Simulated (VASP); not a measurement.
# YTl (Pm-3m) in VASP: a series of runs

The runs below take YTl through single point, with PBEsol.

All numbers are computed with VASP 6.6.1; they aren't measurements. Logs are shortened: lines on timing, memory, paths and dates and some standing lists are left out, and cuts for length are marked.

### Step 1. The cell of the first run

Symmetry: Pm-3m, No. 221, cubic system. Conventional cell: a = 3.738 Å, b = 3.738 Å, c = 3.738 Å, α = 90.00°, β = 90.00°, γ = 90.00°. Y (site symmetry m-3m) has 8 Tl at 3.24 Å and 6 Y at 3.74 Å within 4.3 Å. Tl (site symmetry m-3m) has 8 Y at 3.24 Å and 6 Tl at 3.74 Å within 4.3 Å.

### Step 2. Single point, PBEsol

Contents of INCAR:

```
PREC     = Accurate       # precision mode
ENCUT    = 520            # plane-wave cutoff, eV
EDIFF    = 1E-7           # SCF threshold, eV
ISMEAR   = -1             # smearing method
SIGMA    = 0.05           # smearing width, eV
LREAL    = F              # projectors in reciprocal space
LASPH    = T              # aspherical terms in the spheres
NELM     = 100            # most SCF steps
ALGO     = Normal         # electronic algorithm
ISIF     = 2              # what is computed and relaxed
LWAVE    = F              # write WAVECAR
LCHARG   = T              # write CHGCAR
GGA      = PS             # functional
LELF     = T              # ELF
LVHAR    = T            
NBANDS   = 19             # bands
```

Contents of KPOINTS:

```
Automatic mesh
0
Gamma
  10 10 10
```

Contents of POSCAR:

```
YTl
1.0
    3.7381345497      0.0000000000      0.0000000000
    0.0000000000      3.7381345497      0.0000000000
    0.0000000000      0.0000000000      3.7381345497
Y Tl
1 1
Direct
    0.5000000000      0.5000000000      0.5000000000
    0.0000000000      0.0000000000      0.0000000000
```

Potentials or basis: VASP PAW PBE potentials, release 64 (Y_sv, Tl_d).

Run with:

```console
$ cat potpaw_PBE.64/Y_sv/POTCAR potpaw_PBE.64/Tl_d/POTCAR > POTCAR
$ mpirun -np 1 vasp_std > vasp.out
```

OUTCAR:

```text
PREC = Accurate
   ENCUT = 520
   EDIFF = 1E-7
   ISMEAR = -1
   LREAL = F
   LASPH = T
   NELM = 100
   ISIF = 2
   GGA = PS

 ion  position               nearest neighbor table
   1  0.500  0.500  0.500-   2 3.24   2 3.24   2 3.24   2 3.24   2 3.24   2 3.24   2 3.24   2 3.24

   2  0.000  0.000  0.000-   1 3.24   1 3.24   1 3.24   1 3.24   1 3.24   1 3.24   1 3.24   1 3.24

  LATTYP: Found a simple cubic cell.
 ALAT       =     3.7381345497

  Lattice vectors:

 A1 = (   3.7381345497,   0.0000000000,   0.0000000000)
 A2 = (   0.0000000000,   3.7381345497,   0.0000000000)
 A3 = (   0.0000000000,   0.0000000000,   3.7381345497)

Analysis of symmetry for initial positions (statically):
=====================================================================
 Subroutine PRICEL returns:
 Original cell was already a primitive cell.

 Routine SETGRP: Setting up the symmetry group for a
 simple cubic supercell.

 Subroutine GETGRP returns: Found 48 space group operations
 (whereof 48 operations were pure point group operations)
 out of a pool of 48 trial point group operations.

The static configuration has the point symmetry O_h .

Analysis of symmetry for dynamics (positions and initial velocities):
=====================================================================
 Subroutine PRICEL returns:
 Original cell was already a primitive cell.

 Routine SETGRP: Setting up the symmetry group for a
 simple cubic supercell.

 Subroutine GETGRP returns: Found 48 space group operations
 (whereof 48 operations were pure point group operations)
 out of a pool of 48 trial point group operations.

The dynamic configuration has the point symmetry O_h .

 Subroutine INISYM returns: Found 48 space group operations
 (whereof 48 operations are pure point group operations),
 and found     1 'primitive' translations

----------------------------------------------------------------------------------------

                                     Primitive cell

  volume of cell :      52.2354

  direct lattice vectors                    reciprocal lattice vectors
     3.738134550  0.000000000  0.000000000     0.267513110  0.000000000  0.000000000
     0.000000000  3.738134550  0.000000000     0.000000000  0.267513110  0.000000000
     0.000000000  0.000000000  3.738134550     0.000000000  0.000000000  0.267513110

  length of vectors
     3.738134550  3.738134550  3.738134550     0.267513110  0.267513110  0.267513110

  position of ions in fractional coordinates (direct lattice)
     0.500000000  0.500000000  0.500000000
     0.000000000  0.000000000  0.000000000

  ion indices of the primitive-cell ions
   primitive index   ion index
                 1           1
                 2           2

----------------------------------------------------------------------------------------

 KPOINTS: Automatic mesh

Automatic generation of k-mesh.
 Grid dimensions read from file:
 generate k-points for:   10   10   10

 Generating k-lattice:

  Cartesian coordinates                     Fractional coordinates (reciprocal lattice)
     0.026751311  0.000000000  0.000000000     0.100000000  0.000000000  0.000000000
     0.000000000  0.026751311  0.000000000     0.000000000  0.100000000  0.000000000
     0.000000000  0.000000000  0.026751311     0.000000000  0.000000000  0.100000000

  Length of vectors
     0.026751311  0.026751311  0.026751311

  Shift w.r.t. Gamma in fractional coordinates (k-lattice)
     0.000000000  0.000000000  0.000000000

 Subroutine IBZKPT returns following result:
 ===========================================

 Found     56 irreducible k-points:

 Following reciprocal coordinates:
            Coordinates               Weight
  0.000000  0.000000  0.000000      1.000000
  0.100000  0.000000  0.000000      6.000000
  0.200000  0.000000  0.000000      6.000000
  0.300000  0.000000  0.000000      6.000000
  0.400000  0.000000  0.000000      6.000000
  0.500000  0.000000  0.000000      3.000000
[... 16 lines left out ...]
  0.200000  0.100000  0.100000     24.000000
  0.300000  0.100000  0.100000     24.000000
 [... further k-points ...]
   k-points           NKPTS =     56   k-points in BZ     NKDIM =     56   number of bands    NBANDS=     19
   number of dos      NEDOS =    301   number of ions     NIONS =      2
   total plane-waves  NPLWV =  21952
   dimension x,y,z NGX =    28 NGY =   28 NGZ =   28
   dimension x,y,z NGXF=    56 NGYF=   56 NGZF=   56
   ions per type =               1   1
   NGX,Y,Z   is equivalent  to a cutoff of  12.45, 12.45, 12.45 a.u.
   NGXF,Y,Z  is equivalent  to a cutoff of  24.90, 24.90, 24.90 a.u.
 SYSTEM =  unknown system
   PREC   = accura    normal or accurate (medium, high low for compatibility)
   ISTART =      0    job   : 0-new  1-cont  2-samecut
   ICHARG =      2    charge: 1-file 2-atom 10-const
   ISPIN  =      1    spin polarized calculation?
   LNONCOLLINEAR =      F non collinear calculations
   LSORBIT =      F    spin-orbit coupling
   LASPH  =      T    aspherical Exc in radial PAW
   ENCUT  =  520.0 eV  38.22 Ry    6.18 a.u.   6.95  6.95  6.95*2*pi/ulx,y,z
   NELM   =    100;   NELMIN=  2; NELMDL= -5     # of ELM steps
   EDIFF  = 0.1E-06   stopping-criterion for ELM
   LREAL  =      F    real-space projection
   EDIFFG = 0.1E-05   stopping-criterion for IOM
   NSW    =      0    number of steps for IOM
   IBRION =     -1    ionic relax: 0-MD 1-quasi-New 2-CG
   NFREE  =      0    steps in history (QN), initial steepest desc. (CG)
   ISIF   =      2    stress and relaxation
   ISYM   =      2    0-nonsym 1-usesym 2-fastsym
   POTIM  = 0.5000    time-step for ionic-motion
   TEBEG  =    0.0;   TEEND  =   0.0 temperature during run
   PSTRESS=    0.0 pullay stress
   NELECT =      24.0000    total number of electrons
   NUPDOWN=      -1.0000    fix difference up-down
   EMIN   =  10.00;   EMAX   =-10.00  energy-range for DOS
   EFERMI =   0.00;   METHOD = LEGACY
   ISMEAR =    -1;   SIGMA  =   0.05  broadening in eV -4-tet -1-fermi 0-gaus
   EFERMI_NEDOS =   21; number of points for ismear=-14 and -15
   IALGO  =     38    algorithm
   IMIX   =      4    mixing-type and parameters
     AMIX     =   0.40;   BMIX     =  1.00
     AMIX_MAG =   1.60;   BMIX_MAG =  1.00
  volume/ion in A,a.u.               =      26.12       176.25
  Fermi-wavevector in a.u.,A,eV,Ry     =   1.263253  2.387202 21.712286  1.595808
  Thomas-Fermi vector in A             =   2.396619
   LORBIT       =      0    0 simple, 1 ext, 2 COOP (PROOUT), +10 PAW based schemes
   GGA     = PS    functional components
   LHFCALC =     F    Hartree Fock is set to
   AEXX    =    0.0000 exact exchange contribution
   IVDW    =     0    specifies the selected vdW correction
   LEPSILON=     F    determine dielectric tensor
   LRPA    =     F    only Hartree local field effects (RPA)
 non-spin polarized calculation
  energy-cutoff  :      520.00
  volume of cell :       52.24
 maximum number of plane-waves:      1427
 NGX is ok and might be reduce to    28
   NGX = 13   NGY = 13   NGZ = 13

 number of electron      24.0000012 magnetization

 Free energy of the ion-electron system (eV)
  ---------------------------------------------------
  ext. energy  EPLUGINS =         0.00000000
  ---------------------------------------------------
  free energy    TOTEN  =       -10.37567779 eV

  energy without entropy =      -10.36286243  energy(sigma->0) =      -10.36927011

 E-fermi :   6.0292     XC(G=0): -10.6712

 val. band max:        6.0254931601   @ k =   0.4000   0.0000   0.0000
 cond. band min:       6.0384664672   @ k =   0.5000   0.0000   0.0000
 fundamental gap:      0.0129733071
 Fermi energy:         6.0292236772

 k-point     1 :       0.0000    0.0000    0.0000
  band No.  band energies     occupation
      1     -36.8873      2.00000
      2     -16.8245      2.00000
      3     -16.8245      2.00000
      4     -16.8245      2.00000
      5      -5.6373      2.00000
      6      -5.6373      2.00000
[... 11 lines left out ...]
     18       9.6125      0.00000
     19      11.7234      0.00000

 k-point     2 :       0.1000    0.0000    0.0000
  band No.  band energies     occupation
      1     -36.8860      2.00000
      2     -16.8479      2.00000
      3     -16.8230      2.00000
      4     -16.8230      2.00000
      5      -5.6330      2.00000
      6      -5.6092      2.00000
[... 11 lines left out ...]
     18      10.4415      0.00000
     19      12.5287      0.00000

 k-point     3 :       0.2000    0.0000    0.0000
  band No.  band energies     occupation
      1     -36.8825      2.00000
      2     -16.9086      2.00000
      3     -16.8192      2.00000
      4     -16.8192      2.00000
      5      -5.6215      2.00000
      6      -5.5364      2.00000
[... 11 lines left out ...]
     18      11.5432      0.00000
     19      13.6150      0.00000

 k-point     4 :       0.3000    0.0000    0.0000
  band No.  band energies     occupation
      1     -36.8782      2.00000
      2     -16.9823      2.00000
      3     -16.8144      2.00000
      4     -16.8144      2.00000
      5      -5.6073      2.00000
      6      -5.4478      2.00000
[... 11 lines left out ...]
     18      12.7447      0.00000
     19      14.0800      0.00000

 k-point     5 :       0.4000    0.0000    0.0000
  band No.  band energies     occupation
      1     -36.8747      2.00000
      2     -17.0410      2.00000
      3     -16.8105      2.00000
      4     -16.8105      2.00000
      5      -5.5958      2.00000
      6      -5.4342      2.00000
[... 11 lines left out ...]
     18      13.8387      0.00000
     19      14.0442      0.00000
[... 334 lines left out ...]
      2     -17.0183      2.00000
      3     -17.0183      2.00000
      4     -16.7836      2.00000
      5      -5.6456      2.00000
      6      -5.5001      2.00000
[... 11 lines left out ...]
     18      11.8295      0.00000
     19      12.0133      0.00000

 k-point    22 :       0.1000    0.1000    0.1000
  band No.  band energies     occupation
      1     -36.8834      2.00000
      2     -16.8491      2.00000
      3     -16.8419      2.00000
      4     -16.8419      2.00000
      5      -5.5891      2.00000
      6      -5.5891      2.00000
[... 11 lines left out ...]
     18      10.4405      0.00000
     19      14.1855      0.00000

 k-point    23 :       0.2000    0.1000    0.1000
  band No.  band energies     occupation
      1     -36.8799      2.00000
      2     -16.9041      2.00000
      3     -16.8408      2.00000
      4     -16.8380      2.00000
      5      -5.5796      2.00000
      6      -5.5159      2.00000
[... 11 lines left out ...]
     18      11.5494      0.00000
     19      15.3205      0.00000

 k-point    24 :       0.3000    0.1000    0.1000
  band No.  band energies     occupation
      1     -36.8757      2.00000
      2     -16.9759      2.00000
      3     -16.8342      2.00000
      4     -16.8330      2.00000
      5      -5.5679      2.00000
      6      -5.4483      2.00000
[... 11 lines left out ...]
     18      12.6532      0.00000
     19      14.8835      0.00000

 [... further k-points ...]

------------------------ aborting loop because EDIFF is reached ----------------------------------------

  FORCE on cell =-STRESS in cart. coord.  units (eV):
  Direction    XX          YY          ZZ          XY          YZ          ZX
  --------------------------------------------------------------------------------------
  -------------------------------------------------------------------------------------
  Total       -0.0243627     -0.0243627     -0.0243627      0.0000000      0.0000000     -0.0000000
  in kB       -0.7472595     -0.7472595     -0.7472595      0.0000000      0.0000000     -0.0000000
  external PRESSURE =      -0.7472595 kB  Pullay stress =       0.0000000 kB

 VOLUME and BASIS-vectors are now :
 -----------------------------------------------------------------------------
  energy-cutoff  :      520.00
  volume of cell :       52.24
      direct lattice vectors                 reciprocal lattice vectors
     3.738134550  0.000000000  0.000000000     0.267513110  0.000000000  0.000000000
     0.000000000  3.738134550  0.000000000     0.000000000  0.267513110  0.000000000
     0.000000000  0.000000000  3.738134550     0.000000000  0.000000000  0.267513110

 POSITION                                       TOTAL-FORCE (eV/Angst)
 -----------------------------------------------------------------------------------
      1.86907      1.86907      1.86907         0.000000      0.000000      0.000000
      0.00000      0.00000      0.00000         0.000000      0.000000      0.000000
 -----------------------------------------------------------------------------------
    total drift:                               -0.000000      0.000000      0.000000

  FREE ENERGIE OF THE ION-ELECTRON SYSTEM (eV)
  ---------------------------------------------------
  free  energy   TOTEN  =       -10.3756777864 eV

  energy  without entropy=      -10.3628624323  energy(sigma->0) =      -10.36927011
```

Wall time 36 s (1 thread of Intel Xeon Platinum 8488C (Sapphire Rapids), shared host); peak memory 0.2 GiB.

Results:

| Property | Result |
| --- | --- |
| Free energy | -10.3757 eV |
| Pressure | -0.1 GPa |
| Band gap on the k mesh | zero (bands 12 and 13 overlap by 2.76 eV) |

Caveat: the PAW data sets were made with another functional, which shifts forces and pressure a little; spin-orbit coupling is left out, which moves the levels of the heavy elements.

### Step 3. Single point, PBEsol, non-collinear spin, zero start, spin-orbit coupling

Contents of INCAR:

```
PREC = Accurate ; ENCUT = 520
EDIFF = 1E-7 ; ISMEAR = -1
SIGMA = 0.05 ; LREAL = False
LASPH = True ; NELM = 150
ALGO = Normal ; ISIF = 2
LWAVE = False ; LCHARG = True
MAGMOM = 0 0 0 0 0 0 ; LORBIT = 11
LSORBIT = True ; GGA_COMPAT = False
LORBMOM = True ; LMAXMIX = 4
GGA = PS ; LVHAR = True
NBANDS = 36
```

KPOINTS is that of step 2.

POSCAR is that of step 2.

Potentials or basis: VASP PAW PBE potentials, release 64 (Y_sv, Tl_d).

Run with:

```console
$ cat potpaw_PBE.64/Y_sv/POTCAR potpaw_PBE.64/Tl_d/POTCAR > POTCAR
$ mpirun -np 1 vasp_ncl > vasp.out
```

Run time: 2.8 min. Hardware: 1 thread of Intel Xeon Platinum 8488C (Sapphire Rapids), shared host; peak memory 0.35 GiB.

Results (log left out):

| Property | Result |
| --- | --- |
| Free energy | -10.7997 eV |
| Pressure | -0.6 GPa |
| Net moment | 0.00 μB per cell |
| Valence electrons inside the program's atomic spheres | Y 9.47; Tl 11.39 |

Moments on the atoms (μB; x, y, z):
```
Y   0.00 0.00 0.00
Tl  0.00 0.00 0.00
```

Caveat: the PAW data sets were made with another functional, which shifts forces and pressure a little.
